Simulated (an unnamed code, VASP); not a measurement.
Two plane-wave programs on Sc6HF17 (a cell with a defect)

File INCAR:

```
SYSTEM = Sc6HF17
PREC     = Accurate       ! precision mode
ENCUT    = 520            ! plane-wave cutoff, eV
EDIFF    = 1E-8           ! SCF threshold, eV
ISMEAR   = -1             ! smearing method
SIGMA    = 0.01           ! smearing width, eV
LREAL    = Auto         
LASPH    = .TRUE.         ! aspherical terms in the spheres
NELM     = 100            ! most SCF steps
ALGO     = Fast           ! electronic algorithm
ISIF     = 2              ! what is computed and relaxed
LWAVE    = .FALSE.        ! write WAVECAR
LCHARG   = .FALSE.        ! write CHGCAR
GGA      = PE             ! functional
LEFG     = .TRUE.       
NBANDS   = 111            ! bands
```

File KPOINTS:

```
regular mesh
0
G
  3 3 3
  0 0 0
```

Contents of POSCAR:

```
Sc6HF17
1.0
    7.8163000000      0.0000000000      0.0000000000
   -3.9081500000      6.7691143636      0.0000000000
    0.0000000000      0.0000000000      8.0229400000
Sc H F
6 1 17
Direct
    0.5000000000      0.0000000000      0.0000000000
    0.5000000000      0.5000000000      0.5000000000
    0.0000000000      0.5000000000      0.0000000000
    0.5000000000      0.0000000000      0.5000000000
    0.5000000000      0.5000000000      0.0000000000
    0.0000000000      0.5000000000      0.5000000000
    0.5012000000      0.4988000000      0.2500000000
    0.0024000000      0.5012000000      0.7500000000
    0.5012000000      0.0024000000      0.2500000000
    0.4988000000      0.5012000000      0.7500000000
    0.9976000000      0.4988000000      0.2500000000
    0.4988000000      0.9976000000      0.7500000000
    0.4259000000      0.2129500000      0.9988000000
    0.2129500000      0.4259000000      0.4988000000
    0.7870500000      0.2129500000      0.9988000000
    0.5741000000      0.7870500000      0.4988000000
    0.7870500000      0.5741000000      0.9988000000
    0.2129500000      0.7870500000      0.4988000000
    0.7870500000      0.5741000000      0.5012000000
    0.5741000000      0.7870500000      0.0012000000
    0.7870500000      0.2129500000      0.5012000000
    0.2129500000      0.4259000000      0.0012000000
    0.4259000000      0.2129500000      0.5012000000
    0.2129500000      0.7870500000      0.0012000000
```

Input for the unnamed code:

```yaml
crystal:
  lattice:
    - [7.8163, 0.0, 0.0]
    - [-3.90815, 6.7691143636, 0.0]
    - [0.0, 0.0, 8.02294]
  atoms:
    - { symbol: Sc, position: [0.5, 0.0, 0.0] }
    - { symbol: Sc, position: [0.5, 0.5, 0.5] }
    - { symbol: Sc, position: [0.0, 0.5, 0.0] }
    - { symbol: Sc, position: [0.5, 0.0, 0.5] }
    - { symbol: Sc, position: [0.5, 0.5, 0.0] }
    - { symbol: Sc, position: [0.0, 0.5, 0.5] }
    - { symbol: H, position: [0.5012, 0.4988, 0.25] }
    - { symbol: F, position: [0.0024, 0.5012, 0.75] }
    - { symbol: F, position: [0.5012, 0.0024, 0.25] }
    - { symbol: F, position: [0.4988, 0.5012, 0.75] }
    - { symbol: F, position: [0.9976, 0.4988, 0.25] }
    - { symbol: F, position: [0.4988, 0.9976, 0.75] }
    - { symbol: F, position: [0.4259, 0.21295, 0.9988] }
    - { symbol: F, position: [0.21295, 0.4259, 0.4988] }
    - { symbol: F, position: [0.78705, 0.21295, 0.9988] }
    - { symbol: F, position: [0.5741, 0.78705, 0.4988] }
    - { symbol: F, position: [0.78705, 0.5741, 0.9988] }
    - { symbol: F, position: [0.21295, 0.78705, 0.4988] }
    - { symbol: F, position: [0.78705, 0.5741, 0.5012] }
    - { symbol: F, position: [0.5741, 0.78705, 0.0012] }
    - { symbol: F, position: [0.78705, 0.21295, 0.5012] }
    - { symbol: F, position: [0.21295, 0.4259, 0.0012] }
    - { symbol: F, position: [0.4259, 0.21295, 0.5012] }
    - { symbol: F, position: [0.21295, 0.78705, 0.0012] }
kpoints:
  mp_grid: { grid: [3, 3, 3] }
scf:
  occupations: { method: fermi_dirac, width: 0.01 }
hamiltonian:
  xc: pbe
  pseudopotentials: { kind: paw }
output:
  forces: true
  stress: true
  populations: true
  efg:
    quadrupole_moments_barn: { Sc: -0.22, H: 0.00285783 }
    contact_densities: true
```

Alike in both runs: task electric field gradients; functional PBE; k mesh 3 × 3 × 3; occupations fermi-dirac, width 0.01 eV; no spin polarisation.

|  | VASP | unnamed code |
| --- | --- | --- |
| version | VASP 6.6.1 | unnamed code |
| potentials or method | VASP PAW PBE potentials, release 64 (Sc_sv, H, F) | plane-wave PAW, scalar-relativistic |
| plane-wave cutoff (eV) | 520 | 420 |
| valence electrons in the cell | 186 | 186 |

VASP gave:

```
gap on the k mesh at the Fermi level (eV)                      : 4.17
pressure (GPa)                                                 : 2.6
largest component of the traceless stress (GPa)                : 0.17
rms of the force components (eV/Å)                             : 0.102
Vzz of the field gradient on the site that differs most (V/Å²) : 12.4
```

Task: Which values does the unnamed code return?

Result: gap on the k mesh at the Fermi level (eV): 4.18; pressure (GPa): 2.2; largest component of the traceless stress (GPa): 0.24; rms of the force components (eV/Å): 0.087; Vzz of the field gradient on the site that differs most (V/Å²): -9.7.

Atom by atom the forces differ by 0.017 eV/Å (rms over components).

A hybrid or GW would open this gap; PBE tends to underestimate it.

Cost of the runs:

- unnamed code: 60 s of wall time on 1 thread of an Arm Neoverse V2, started by `dft run input.yaml --threads 1 --pin off --max-ram 3072MiB --backend cpu --events-out ev --progress --plain --runs-dir out`.

Each time is that of a single run on a shared host, so it is rough. A run may also have computed things that aren't shown. The unnamed code was a development build. These times show the scale of the cost.
